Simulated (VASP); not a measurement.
# Which native defect does WC (Qusongite) form most easily?, part 4 of 7

Aim: formation energies of the vacancies and antisites of WC (Qusongite), in the two limits of its composition. The start is a cell from a database of measured crystal structures.

VASP 6.6.1, plane waves and PAW; the level of theory is named at each step.

So far. Step 5 (Reference W): The run ended after 3 ionic steps, 0.003 eV below its first step, once forces and stress met EDIFFG = -0.02. Step 5 (Reference W): Energy at zero smearing: -13.88429 eV.

## Step 6: Relaxing the defect, 53 atoms, defect W vacancy

This step: PBEsol; plane waves and PAW (W, C) (VASP 6.6.1).

System of this step: W26C27 (Qusongite). The cell holds 53 atoms: 26 W and 27 C. Its edges and angles: a = 8.697 Å, b = 8.697 Å, c = 8.481 Å, α = 90.0°, β = 90.0°, γ = 120.0°. It derives from WC (Qusongite). Nearest the centre at fractional (0.000, 0.000, 0.000): C47 at 2.19 Å, C45 at 2.19 Å, C27 at 2.19 Å, C29 at 2.19 Å, C51 at 2.19 Å, C53 at 2.19 Å, W1 at 2.83 Å, W2 at 2.83 Å.

The host is treated as a metal, since its gap is under 0.3 eV or closed. The run keeps 12 symmetry operations, which cuts the number of k-points but bars distortions that break them. The atoms relax at the host's fixed cell.

INCAR

```
SYSTEM = W26C27
PREC = Normal
ENCUT = 400
EDIFF = 1E-05
NELM = 120
ISMEAR = 1
SIGMA = 0.2
LREAL = Auto
ALGO = Fast
GGA = PS
NBANDS = 176
LASPH = .TRUE.
LORBIT = 11
LWAVE = .FALSE.
LCHARG = .TRUE.
KPAR = 4
NCORE = 2
IBRION = 2
NSW = 50
ISIF = 2
EDIFFG = -0.03
POTIM = 0.4
MAXMIX = 40
ISYM = 2
```

POSCAR

```
W26C27
1.0
    8.6965342020      0.0000000000      0.0000000000
   -4.3482671010      7.5314195439      0.0000000000
    0.0000000000      0.0000000000      8.4809633964
W C
26 27
Direct
    0.0000000000      0.0000000000      0.3333333300
    0.0000000000      0.0000000000      0.6666666700
    0.0000000000      0.3333333300      0.0000000000
    0.0000000000      0.3333333300      0.3333333300
    0.0000000000      0.3333333300      0.6666666700
    0.0000000000      0.6666666700      0.0000000000
    0.0000000000      0.6666666700      0.3333333300
    0.0000000000      0.6666666700      0.6666666700
    0.3333333300      0.0000000000      0.0000000000
    0.3333333300      0.0000000000      0.3333333300
    0.3333333300      0.0000000000      0.6666666700
    0.3333333300      0.3333333300      0.0000000000
    0.3333333300      0.3333333300      0.3333333300
    0.3333333300      0.3333333300      0.6666666700
    0.3333333300      0.6666666700      0.0000000000
    0.3333333300      0.6666666700      0.3333333300
    0.3333333300      0.6666666700      0.6666666700
    0.6666666700      0.0000000000      0.0000000000
    0.6666666700      0.0000000000      0.3333333300
    0.6666666700      0.0000000000      0.6666666700
    0.6666666700      0.3333333300      0.0000000000
    0.6666666700      0.3333333300      0.3333333300
    0.6666666700      0.3333333300      0.6666666700
    0.6666666700      0.6666666700      0.0000000000
    0.6666666700      0.6666666700      0.3333333300
    0.6666666700      0.6666666700      0.6666666700
    0.2222222200      0.1111111100      0.1666666700
    0.2222222200      0.1111111100      0.5000000000
    0.2222222200      0.1111111100      0.8333333300
    0.2222222200      0.4444444400      0.1666666700
    0.2222222200      0.4444444400      0.5000000000
    0.2222222200      0.4444444400      0.8333333300
    0.2222222200      0.7777777800      0.1666666700
    0.2222222200      0.7777777800      0.5000000000
    0.2222222200      0.7777777800      0.8333333300
    0.5555555600      0.1111111100      0.1666666700
    0.5555555600      0.1111111100      0.5000000000
    0.5555555600      0.1111111100      0.8333333300
    0.5555555600      0.4444444400      0.1666666700
    0.5555555600      0.4444444400      0.5000000000
    0.5555555600      0.4444444400      0.8333333300
    0.5555555600      0.7777777800      0.1666666700
    0.5555555600      0.7777777800      0.5000000000
    0.5555555600      0.7777777800      0.8333333300
    0.8888888900      0.1111111100      0.1666666700
    0.8888888900      0.1111111100      0.5000000000
    0.8888888900      0.1111111100      0.8333333300
    0.8888888900      0.4444444400      0.1666666700
    0.8888888900      0.4444444400      0.5000000000
    0.8888888900      0.4444444400      0.8333333300
    0.8888888900      0.7777777800      0.1666666700
    0.8888888900      0.7777777800      0.5000000000
    0.8888888900      0.7777777800      0.8333333300
```

KPOINTS

```
Automatic mesh
0
Gamma
3 3 3
0 0 0
```

The projector-augmented-wave data sets are W and C (PBE family, release 64).

Run with:

```console
> mpirun -np 8 vasp_std
```

The log of the run:

```text
[banner, memory and clock lines left out]
running    8 mpi-ranks, on    1 nodes
 distrk:  each k-point on    2 cores,    4 groups
 distr:  one band on    2 cores,    1 groups

 POSCAR found type information on POSCAR W C
 POSCAR found :  2 types and      53 ions
 [... a notice as in an earlier step ...]

 LDA part: xc-table for (Slater+PW92), standard interpolation
 POSCAR, INCAR and KPOINTS ok, starting setup
 FFT: planning ... GRIDC
 FFT: planning ... GRID_SOFT
 FFT: planning ... GRID
 WAVECAR not read
 entering main loop
       N       E                     dE             d eps       ncg     rms          rms(c)
DAV:   1     0.864851326470E+03    0.86485E+03   -0.10539E+05  2128   0.113E+03
DAV:   2    -0.571145169117E+03   -0.14360E+04   -0.13603E+04  2552   0.317E+02
DAV:   3    -0.701809433086E+03   -0.13066E+03   -0.12814E+03  2864   0.801E+01
DAV:   4    -0.705858535410E+03   -0.40491E+01   -0.40233E+01  2632   0.156E+01
DAV:   5    -0.706018774618E+03   -0.16024E+00   -0.15995E+00  2848   0.283E+00    0.178E+02
RMM:   6    -0.625254108107E+03    0.80765E+02   -0.36891E+02  2326   0.317E+01    0.483E+01
RMM:   7    -0.627586009298E+03   -0.23319E+01   -0.72874E+01  2400   0.173E+01    0.388E+01
RMM:   8    -0.626392088072E+03    0.11939E+01   -0.78898E+00  2271   0.604E+00    0.230E+01
RMM:   9    -0.626400370809E+03   -0.82827E-02   -0.54901E+00  2141   0.454E+00    0.411E+00
RMM:  10    -0.626140692204E+03    0.25968E+00   -0.86860E-01  2163   0.248E+00    0.142E+00
RMM:  11    -0.626153609835E+03   -0.12918E-01   -0.56663E-01  2326   0.119E+00    0.197E+00
RMM:  12    -0.626148259722E+03    0.53501E-02   -0.63468E-02  2217   0.607E-01    0.533E-01
RMM:  13    -0.626144404667E+03    0.38551E-02   -0.27253E-02  2269   0.315E-01    0.325E-01
RMM:  14    -0.626145171336E+03   -0.76667E-03   -0.94885E-03  2577   0.171E-01    0.992E-02
RMM:  15    -0.626145043464E+03    0.12787E-03   -0.70905E-04  2263   0.558E-02    0.652E-02
RMM:  16    -0.626144999487E+03    0.43978E-04   -0.52538E-04  2271   0.390E-02    0.599E-02
RMM:  17    -0.626145006327E+03   -0.68402E-05   -0.97960E-05  2046   0.209E-02
   1 F= -.62614501E+03 E0= -.62615127E+03  d E =-.626145E+03
 curvature:   0.00 expect dE= 0.000E+00 dE for cont linesearch  0.000E+00
 trial: gam= 0.00000 g(F)=  0.124E+01 g(S)=  0.000E+00 ort = 0.000E+00 (trialstep = 0.100E+01)
 search vector abs. value=  0.124E+01
 bond charge predicted
       N       E                     dE             d eps       ncg     rms          rms(c)
DAV:   1    -0.626657033196E+03   -0.51203E+00   -0.11374E+02  2176   0.222E+01    0.227E+00
RMM:   2    -0.626695486168E+03   -0.38453E-01   -0.15588E+00  2115   0.319E+00    0.312E+00
RMM:   3    -0.626718810894E+03   -0.23325E-01   -0.33735E-01  2374   0.122E+00    0.189E+00
RMM:   4    -0.626708685212E+03    0.10126E-01   -0.10865E-01  2133   0.673E-01    0.183E+00
RMM:   5    -0.626688539227E+03    0.20146E-01   -0.39480E-02  2147   0.486E-01    0.186E+00
RMM:   6    -0.626682426255E+03    0.61130E-02   -0.38029E-02  2214   0.313E-01    0.530E-01
RMM:   7    -0.626682832700E+03   -0.40644E-03   -0.87359E-03  2484   0.187E-01    0.470E-01
RMM:   8    -0.626682467095E+03    0.36561E-03   -0.36890E-03  2410   0.994E-02    0.299E-01
RMM:   9    -0.626682470880E+03   -0.37851E-05   -0.13734E-03  2568   0.655E-02    0.100E-01
RMM:  10    -0.626682474736E+03   -0.38561E-05   -0.14967E-04  2227   0.246E-02    0.662E-02
RMM:  11    -0.626682477034E+03   -0.22983E-05   -0.40402E-05  1572   0.113E-02
   2 F= -.62668248E+03 E0= -.62667650E+03  d E =-.537471E+00
[...]
3 F= -.62669098E+03 E0= -.62668575E+03  d E =-.545971E+00
[...]
4 F= -.62682300E+03 E0= -.62681728E+03  d E =-.132022E+00
[...]
5 F= -.62682830E+03 E0= -.62682278E+03  d E =-.137325E+00
[...]
6 F= -.62684674E+03 E0= -.62684149E+03  d E =-.184388E-01
[...]
7 F= -.62684754E+03 E0= -.62684222E+03  d E =-.192343E-01
[...]
8 F= -.62684911E+03 E0= -.62684385E+03  d E =-.157384E-02
 trial-energy change:   -0.001574  1 .order   -0.001511   -0.003449    0.000428
 step:   0.8894(harm=  0.8806)  dis= 0.00285  next Energy=  -626.849132 (dE=-0.160E-02)
 bond charge predicted
       N       E                     dE             d eps       ncg     rms          rms(c)
DAV:   1    -0.626849111506E+03    0.61387E-06   -0.37623E-03  2512   0.142E-01    0.128E-01
RMM:   2    -0.626849104300E+03    0.72051E-05   -0.60155E-05  2042   0.213E-02
   9 F= -.62684910E+03 E0= -.62684384E+03  d E =-.156806E-02
 curvature:  -0.49 expect dE=-0.185E-03 dE for cont linesearch -0.217E-07
 trial: gam= 0.10582 g(F)=  0.377E-03 g(S)=  0.000E+00 ort = 0.131E-04 (trialstep = 0.970E+00)
 search vector abs. value=  0.423E-03
 reached required accuracy - stopping structural energy minimisation
```

The job ended after 7.6 min (8 MPI ranks of Intel Xeon Platinum 8259CL at 2.50GHz (Skylake/Cascade Lake), shared host; peak memory 2.8 GiB).

From OUTCAR (step 6):

```text
   NELECT =     264.0000    total number of electrons

 E-fermi :   7.8964

 k-point     1 :       0.0000    0.0000    0.0000
  band No.  band energies     occupation
    ...
    125       6.9906      2.00000
    126       7.2065      2.00001
    127       7.2065      2.00001
    128       7.6221      2.06554
    129       7.6221      2.06555
    130       8.0056      0.21115
    131       8.1008     -0.05452
    132       8.1008     -0.05452
    133       8.1521     -0.07009
    134       8.5190     -0.00010
    ...

  Total       -7.8822127     -7.8822127    -17.5834040      0.0000000      0.0000000      0.0000000
  in kB      -22.7347662    -22.7347662    -50.7160356      0.0000000      0.0000000      0.0000000
  external PRESSURE =     -32.0618560 kB  Pullay stress =       0.0000000 kB

 POSITION                                       TOTAL-FORCE (eV/Angst)
 -----------------------------------------------------------------------------------
     -0.00000      0.00000      2.75332         0.000000     -0.000000     -0.026907
     -0.00000      0.00000      5.72764         0.000000     -0.000000      0.026907
      7.24358      2.47050      0.00000         0.010992      0.005796     -0.000000
      7.24167      2.50791      2.82824        -0.000607      0.004665     -0.006475
      7.24167      2.50791      5.65272        -0.000607      0.004665      0.006475
      5.76130      5.03787      0.00000         0.010515      0.006622     -0.000000
      5.79275      5.01752      2.82824         0.003737     -0.002858     -0.006475
      5.79275      5.01752      5.65272         0.003737     -0.002858      0.006475
      2.86599      0.02305      0.00000        -0.000477     -0.012417     -0.000000
      2.89935      0.00599      2.82824         0.004343     -0.001807     -0.006475
      2.89935      0.00599      5.65272         0.004343     -0.001807      0.006475
      1.45296      2.47050      0.00000        -0.010992      0.005796     -0.000000
      1.45486      2.50791      2.82824         0.000607      0.004665     -0.006475
      1.45486      2.50791      5.65272         0.000607      0.004665      0.006475
     -0.00000      5.02095      0.00000         0.000000     -0.000000     -0.000000
     -0.00000      5.02095      2.82793         0.000000     -0.000000     -0.012901
     -0.00000      5.02095      5.65304         0.000000     -0.000000      0.012901
      5.83054      0.02305      0.00000         0.000477     -0.012417     -0.000000
      5.79719      0.00599      2.82824        -0.004343     -0.001807     -0.006475
      5.79719      0.00599      5.65272        -0.004343     -0.001807      0.006475
      4.34827      2.51047      0.00000         0.000000     -0.000000     -0.000000
      4.34827      2.51047      2.82237         0.000000     -0.000000     -0.022482
      4.34827      2.51047      5.65859         0.000000     -0.000000      0.022482
      2.93523      5.03787      0.00000        -0.010515      0.006622     -0.000000
[...]
-----------------------------------------------------------------------------------
    total drift:                               -0.000093      0.000054     -0.000000

  FREE ENERGIE OF THE ION-ELECTRON SYSTEM (eV)
  ---------------------------------------------------
  free  energy   TOTEN  =      -626.8491043004 eV

  energy  without entropy=     -626.8332969237  energy(sigma->0) =     -626.84383517

[... 8 parts as in an earlier step ...]

[... 10 further parts left out ...]
```

Relaxation path:

```csv
step,energy less that of the first step (eV),largest force (eV/Å)
1,0.0000,2.0561
2,-0.5375,0.5735
3,-0.5460,0.5883
4,-0.6780,0.2737
5,-0.6833,0.2519
6,-0.7017,0.1182
7,-0.7025,0.0713
8,-0.7041,0.0416
9,-0.7041,0.0269
```

The atoms that moved most (Å):

```csv
atom,dx,dy,dz,length
C45,-0.070,0.041,0.050,0.095
C47,-0.070,0.041,-0.050,0.095
C27,0.070,0.041,0.050,0.095
C29,0.070,0.041,-0.050,0.095
C51,0.000,-0.081,0.050,0.095
C53,0.000,-0.081,-0.050,0.095
W1,0.000,0.000,-0.074,0.074
W2,0.000,0.000,0.074,0.074
```

This step gave:

| Item | Value |
| --- | --- |
| electronic cycles | 68 |
| electrons | 264 |
| free energy (TOTEN) | -626.8491 eV |
| energy at zero smearing | -626.8438 eV |
| Fermi energy | 7.896 eV |

Valence density in the ac plane at fractional y = 0.000, through the centre, with atoms of W within 0.45 Å of it. It is the smooth field of the valence electrons, not physical close to the nuclei.

Ten even steps from '_' (0.02 e/Å³) to '@' (0.81 e/Å³), each cell a mean:
```
______....--**%%%%**++==--==**##%%##++::..______
______..::==++**##**++======++**##**==--::..____
__....--======++++====++++++====++======--::..__
..::--==++++========++****++========++++++--::::
==--==++++++==========++**++========++++++====--
****++======++******++======++******++======++**
%%##++======**##%%##++======**##%%##++======**%%
@@##**==--==##%%@@%%**==--++##%%@@##**==--==**%%
##**++======**##%%##++======**##%%##++======**##
++++========++****++========++****++==========++
--====++**++==========++**++========++++**++==--
----==****++========++++**++========++****++==--
======++++++==++++++==++++++==++++++==++++======
****++======++**##**++======++####**++======++**
%%##++==--==**%%@@##**==--==**%%@@##**==--==**%%
@@##**==--==**%%@@##**==--++**%%@@##**==--++**%%
##**++======**####**++======++####**++======**##
++++==++++++++++++++==++++++==++++++++++++====++
::::--++++++========++****++========++++++==--::
....::--++++========++****++========++++==--::..
____..::--==++****++==++++==++++**++====--....__
______..::--**####**++======++######++--..______
________..--##@@@@**++==--==**%%@@%%++::..______
```
Columns run along a (8.7 Å), rows up along c (8.5 Å). Atoms in or near the plane, at fractional coordinates: W at (0.00, 0.32), W at (0.00, 0.68), W at (0.33, 0.00), W at (0.33, 0.33), W at (0.33, 0.67), W at (0.67, 0.00), W at (0.67, 0.33), W at (0.67, 0.67).

The run ended after 9 ionic steps, 0.704 eV below its first step, once the forces on the free atoms met EDIFFG = -0.03.

The 6 first neighbours (C) lie 2.19 Å from the site in the perfect crystal and 2.29 Å on average after the relaxation (+4.3 %).

## Step 7: Energies of this defect, 53 atoms, defect vacancy, element W

This step: point defect, PBEsol; plane waves and PAW (VASP 6.6.1).

Derived from the runs above.

This step gave:

* formation energy of the neutral defect: 6.882 eV
* host formation enthalpy: -0.2345 eV/atom

Formation energy:

```csv
formation energy (eV),largest move (Å)
6.882,0.09547
```

The formation energy is the energy of the relaxed defect cell less that of the perfect cell, with each removed atom booked to its reference and each added atom taken from it.

References, in eV an atom: C -9.632 (crystal Fd-3m) and W -13.884 (crystal Im-3m). They were run at the supercell's cutoff and functional, without U, and count each element from its own phase.

(Continued in part 5 of 7.)

[Lines on the potential files, build, host, timing and source positions are cut from VASP's logs without a mark.]

[Logs are printed without paths, hosts, clocks, repeated set-up lines and the standing remarks that a program may print on its own settings, such as how far it seeks lower states.]

[Hosts, paths, dates, database ids (printed as entryN), source tags and the programs' standing remarks are cut or masked in the printed files.]

[Runs that stopped without an error message from VASP are left out.]

[In band tables of VASP the shares of atoms and orbitals are scaled to a sum of 1 inside the atoms' spheres.]
